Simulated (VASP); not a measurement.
# CrRh (P-6m2) in VASP: single point with PBEsol

Aim: the single point of CrRh with PBEsol.

Program: VASP 6.6.1. These are calculated values, not measurements. Logs are shortened: lines on timing, memory, paths and dates and some standing lists are left out, and cuts for length are marked.

### Step 1. The cell of the first run

The structure is hexagonal, space group P-6m2 (No. 187). Conventional cell: a = 2.673 Å, b = 2.673 Å, c = 4.219 Å, α = 90.00°, β = 90.00°, γ = 120.00°. Within 3.4 Å of Cr (site symmetry -6m2) lie 6 Rh at 2.61 Å and 6 Cr at 2.67 Å. Rh (site symmetry -6m2) has 6 Cr at 2.61 Å and 6 Rh at 2.67 Å within 3.4 Å.

### Step 2. Single point, PBEsol, collinear spin, ferromagnetic start

INCAR

```
  PREC = Accurate
  ENCUT = 500
  EDIFF = 1E-6
  ISMEAR = 0
  SIGMA = 0.1
  LREAL = F
  LASPH = T
  NELM = 200
  ALGO = Normal
  ISIF = 2
  LWAVE = F
  LCHARG = F
  ISPIN = 2
  MAGMOM = 3 0
  LORBIT = 11
  LMAXMIX = 4
  GGA = PS
  NBANDS = 24
  GGA_COMPAT = F
```

KPOINTS

```
Automatic mesh
0
Gamma
  9 9 4
```

POSCAR

```
CrRh
1.0
    2.6729575399      0.0000000000      0.0000000000
   -1.3364787700      2.3148491328      0.0000000000
    0.0000000000      0.0000000000      4.2193860000
Cr Rh
1 1
Direct
    0.6666666700      0.3333333300      0.5000000000
    0.3333333300      0.6666666700      0.0000000000
```

Potentials or basis: VASP PAW PBE potentials, release 64 (Cr_pv, Rh_pv).

Launch:

```
cat potpaw_PBE.64/Cr_pv/POTCAR potpaw_PBE.64/Rh_pv/POTCAR > POTCAR
mpirun -np 1 vasp_std > vasp.out
```

OUTCAR:

```text
PREC = Accurate
   ENCUT = 500
   EDIFF = 1E-6
   ISMEAR = 0
   LREAL = F
   LASPH = T
   NELM = 200
   ISIF = 2
   ISPIN = 2
   LORBIT = 11
   GGA = PS

 ion  position               nearest neighbor table
   1  0.667  0.333  0.500-   2 2.61   2 2.61   2 2.61   2 2.61   2 2.61   2 2.61
   2  0.333  0.667  0.000-   1 2.61   1 2.61   1 2.61   1 2.61   1 2.61   1 2.61

  LATTYP: Found a hexagonal cell.
 ALAT       =     2.6729575399
 C/A-ratio  =     1.5785458381

  Lattice vectors:

 A1 = (   2.6729575399,   0.0000000000,   0.0000000000)
 A2 = (  -1.3364787700,   2.3148491328,   0.0000000000)
 A3 = (   0.0000000000,   0.0000000000,   4.2193860000)

Analysis of symmetry for initial positions (statically):
=====================================================================
 Subroutine PRICEL returns:
 Original cell was already a primitive cell.

 Routine SETGRP: Setting up the symmetry group for a
 hexagonal supercell.

 Subroutine GETGRP returns: Found 12 space group operations
 (whereof 12 operations were pure point group operations)
 out of a pool of 24 trial point group operations.

The static configuration has the point symmetry D_3h.

Analysis of symmetry for dynamics (positions and initial velocities):
=====================================================================
 Subroutine PRICEL returns:
 Original cell was already a primitive cell.

 Routine SETGRP: Setting up the symmetry group for a
 hexagonal supercell.

 Subroutine GETGRP returns: Found 12 space group operations
 (whereof 12 operations were pure point group operations)
 out of a pool of 24 trial point group operations.

The dynamic configuration has the point symmetry D_3h.

Analysis of structural, dynamic, and magnetic symmetry:
=====================================================================
 Subroutine PRICEL returns:
 Original cell was already a primitive cell.

 Routine SETGRP: Setting up the symmetry group for a
 hexagonal supercell.

 Subroutine GETGRP returns: Found 12 space group operations
 (whereof 12 operations were pure point group operations)
 out of a pool of 24 trial point group operations.

The overall configuration has the point symmetry D_3h.

 Subroutine INISYM returns: Found 12 space group operations
 (whereof 12 operations are pure point group operations),
 and found     1 'primitive' translations

----------------------------------------------------------------------------------------

                                     Primitive cell

  volume of cell :      26.1074

  direct lattice vectors                    reciprocal lattice vectors
     2.672957540  0.000000000  0.000000000     0.374117428  0.215996798  0.000000000
    -1.336478770  2.314849133  0.000000000     0.000000000  0.431993596  0.000000000
     0.000000000  0.000000000  4.219386000     0.000000000  0.000000000  0.237001308

  length of vectors
     2.672957540  2.672957540  4.219386000     0.431993596  0.431993596  0.237001308

  position of ions in fractional coordinates (direct lattice)
     0.666666670  0.333333330  0.500000000
     0.333333330  0.666666670  0.000000000

  ion indices of the primitive-cell ions
   primitive index   ion index
                 1           1
                 2           2

----------------------------------------------------------------------------------------

 KPOINTS: Automatic mesh

Automatic generation of k-mesh.
 Grid dimensions read from file:
 generate k-points for:    9    9    4

 Generating k-lattice:

  Cartesian coordinates                     Fractional coordinates (reciprocal lattice)
     0.041568603  0.023999644  0.000000000     0.111111111 -0.000000000  0.000000000
     0.000000000  0.047999288  0.000000000     0.000000000  0.111111111  0.000000000
     0.000000000  0.000000000  0.059250327     0.000000000  0.000000000  0.250000000

  Length of vectors
     0.047999288  0.047999288  0.059250327

  Shift w.r.t. Gamma in fractional coordinates (k-lattice)
     0.000000000  0.000000000  0.000000000

 Subroutine IBZKPT returns following result:
 ===========================================

 Found     36 irreducible k-points:

 Following reciprocal coordinates:
            Coordinates               Weight
  0.000000  0.000000  0.000000      1.000000
  0.111111  0.000000  0.000000      6.000000
  0.222222  0.000000  0.000000      6.000000
  0.333333  0.000000  0.000000      6.000000
  0.444444  0.000000  0.000000      6.000000
  0.111111  0.111111  0.000000      6.000000
[... 16 lines left out ...]
  0.333333  0.222222  0.250000     24.000000
  0.333333  0.333333  0.250000      4.000000
 [... further k-points ...]
   k-points           NKPTS =     36   k-points in BZ     NKDIM =     36   number of bands    NBANDS=     24
   number of dos      NEDOS =    301   number of ions     NIONS =      2
   total plane-waves  NPLWV =  12800
   dimension x,y,z NGX =    20 NGY =   20 NGZ =   32
   dimension x,y,z NGXF=    40 NGYF=   40 NGZF=   64
   ions per type =               1   1
   NGX,Y,Z   is equivalent  to a cutoff of  12.44, 12.44, 12.61 a.u.
   NGXF,Y,Z  is equivalent  to a cutoff of  24.88, 24.88, 25.22 a.u.
 SYSTEM =  unknown system
   PREC   = accura    normal or accurate (medium, high low for compatibility)
   ISTART =      0    job   : 0-new  1-cont  2-samecut
   ICHARG =      2    charge: 1-file 2-atom 10-const
   ISPIN  =      2    spin polarized calculation?
   LNONCOLLINEAR =      F non collinear calculations
   LSORBIT =      F    spin-orbit coupling
   LASPH  =      T    aspherical Exc in radial PAW
   ENCUT  =  500.0 eV  36.75 Ry    6.06 a.u.   4.87  4.87  7.69*2*pi/ulx,y,z
   NELM   =    200;   NELMIN=  2; NELMDL= -5     # of ELM steps
   EDIFF  = 0.1E-05   stopping-criterion for ELM
   LREAL  =      F    real-space projection
   EDIFFG = 0.1E-04   stopping-criterion for IOM
   NSW    =      0    number of steps for IOM
   IBRION =     -1    ionic relax: 0-MD 1-quasi-New 2-CG
   NFREE  =      0    steps in history (QN), initial steepest desc. (CG)
   ISIF   =      2    stress and relaxation
   ISYM   =      2    0-nonsym 1-usesym 2-fastsym
   POTIM  = 0.5000    time-step for ionic-motion
   TEBEG  =    0.0;   TEEND  =   0.0 temperature during run
   PSTRESS=    0.0 pullay stress
   NELECT =      27.0000    total number of electrons
   NUPDOWN=      -1.0000    fix difference up-down
   EMIN   =  10.00;   EMAX   =-10.00  energy-range for DOS
   EFERMI =   0.00;   METHOD = LEGACY
   ISMEAR =     0;   SIGMA  =   0.10  broadening in eV -4-tet -1-fermi 0-gaus
   EFERMI_NEDOS =   21; number of points for ismear=-14 and -15
   IALGO  =     38    algorithm
   IMIX   =      4    mixing-type and parameters
     AMIX     =   0.40;   BMIX     =  1.00
     AMIX_MAG =   1.60;   BMIX_MAG =  1.00
  volume/ion in A,a.u.               =      13.05        88.09
  Fermi-wavevector in a.u.,A,eV,Ry     =   1.655547  3.128529 37.291319  2.740835
  Thomas-Fermi vector in A             =   2.743624
   LORBIT       =     11    0 simple, 1 ext, 2 COOP (PROOUT), +10 PAW based schemes
   GGA     = PS    functional components
   LHFCALC =     F    Hartree Fock is set to
   AEXX    =    0.0000 exact exchange contribution
   IVDW    =     0    specifies the selected vdW correction
   LEPSILON=     F    determine dielectric tensor
   LRPA    =     F    only Hartree local field effects (RPA)
 spin polarized calculation
 Gauss-broadening in eV      SIGMA  =   0.10
  energy-cutoff  :      500.00
  volume of cell :       26.11
 maximum number of plane-waves:       687
 NGX is ok and might be reduce to    20
   NGX =  9   NGY =  9   NGZ = 15

 number of electron      26.9999996 magnetization       0.0010554

 Free energy of the ion-electron system (eV)
  ---------------------------------------------------
  ext. energy  EPLUGINS =         0.00000000
  ---------------------------------------------------
  free energy    TOTEN  =       -18.40262864 eV

  energy without entropy =      -18.39272839  energy(sigma->0) =      -18.39767851

 E-fermi :  10.8341     XC(G=0): -13.8418

 val. band max:       10.8201996913   @ k =   0.1111   0.0000   0.0000
 cond. band min:      10.8450307215   @ k =   0.3333   0.1111   0.5000
 fundamental gap:      0.0248310302
 Fermi energy:        10.8341307834

 spin component 1

 k-point     1 :       0.0000    0.0000    0.0000
  band No.  band energies     occupation
      1     -35.9374      1.00000
      2     -35.5266      1.00000
      3     -35.5266      1.00000
      4     -32.0982      1.00000
      5     -31.7569      1.00000
      6     -31.7569      1.00000
[... 16 lines left out ...]
     23      31.0968      0.00000
     24      31.4054      0.00000
[... 598 lines left out ...]
      2     -35.9444      1.00000
      3     -35.8124      1.00000
      4     -32.0677      1.00000
      5     -32.0528      1.00000
      6     -32.0500      1.00000
[... 16 lines left out ...]
     23      23.5069      0.00000
     24      28.5947      0.00000

 [... further k-points ...]

 spin component 2

 k-point     1 :       0.0000    0.0000    0.0000
  band No.  band energies     occupation
      1     -35.9376      1.00000
      2     -35.5268      1.00000
      3     -35.5268      1.00000
      4     -32.0973      1.00000
      5     -31.7557      1.00000
      6     -31.7557      1.00000
[... 16 lines left out ...]
     23      31.0966      0.00000
     24      31.4060      0.00000
[... 598 lines left out ...]
      2     -35.9445      1.00000
      3     -35.8126      1.00000
      4     -32.0668      1.00000
      5     -32.0516      1.00000
      6     -32.0488      1.00000
[... 16 lines left out ...]
     23      23.5073      0.00000
     24      28.5950      0.00000

 [... further k-points ...]

------------------------ aborting loop because EDIFF is reached ----------------------------------------

  FORCE on cell =-STRESS in cart. coord.  units (eV):
  Direction    XX          YY          ZZ          XY          YZ          ZX
  --------------------------------------------------------------------------------------
  -------------------------------------------------------------------------------------
  Total       -2.0868383     -2.0868383     -2.2756896      0.0000000      0.0000000      0.0000000
  in kB     -128.0664500   -128.0664500   -139.6559970      0.0000000      0.0000000      0.0000000
  external PRESSURE =    -131.9296324 kB  Pullay stress =       0.0000000 kB

 VOLUME and BASIS-vectors are now :
 -----------------------------------------------------------------------------
  energy-cutoff  :      500.00
  volume of cell :       26.11
      direct lattice vectors                 reciprocal lattice vectors
     2.672957540  0.000000000  0.000000000     0.374117428  0.215996798  0.000000000
    -1.336478770  2.314849133  0.000000000     0.000000000  0.431993596  0.000000000
     0.000000000  0.000000000  4.219386000     0.000000000  0.000000000  0.237001308

 POSITION                                       TOTAL-FORCE (eV/Angst)
 -----------------------------------------------------------------------------------
      1.33648      0.77162      2.10969         0.000000     -0.000000      0.000000
     -0.00000      1.54323      0.00000        -0.000000      0.000000      0.000000
 -----------------------------------------------------------------------------------
    total drift:                                0.000006     -0.000003     -0.000000

  FREE ENERGIE OF THE ION-ELECTRON SYSTEM (eV)
  ---------------------------------------------------
  free  energy   TOTEN  =       -18.4026286397 eV

  energy  without entropy=      -18.3927283867  energy(sigma->0) =      -18.39767851

 total charge

# of ion       s       p       d       tot
------------------------------------------
    1        0.386   6.323   4.116  10.824
    2        0.444   6.345   7.091  13.880
--------------------------------------------------
tot          0.830  12.668  11.206  24.704

 magnetization (x)

# of ion       s       p       d       tot
------------------------------------------
    1        0.000   0.000   0.001   0.001
    2       -0.000   0.000  -0.000  -0.000
--------------------------------------------------
tot         -0.000   0.000   0.001   0.001
```

It took 48 s on 1 thread of Intel Xeon (Emerald Rapids), shared host; peak memory 0.17 GiB.

What came out:

```yaml
Free_energy: -18.4026 eV
Pressure: -13.2 GPa
Net_moment: 0.00 μB per cell
Valence_electrons_inside_the_program's_atomic_spheres: Cr 10.82; Rh 13.88
```

Stress tensor (GPa, compression positive):
```
-12.81   0.00   0.00
  0.00 -12.81   0.00
  0.00   0.00 -13.97
```

Caveat: the k points lie up to 0.37 Å⁻¹ apart; the moments typed at the start vanished in this run; the PAW data sets were made with another functional, which shifts forces and pressure a little.
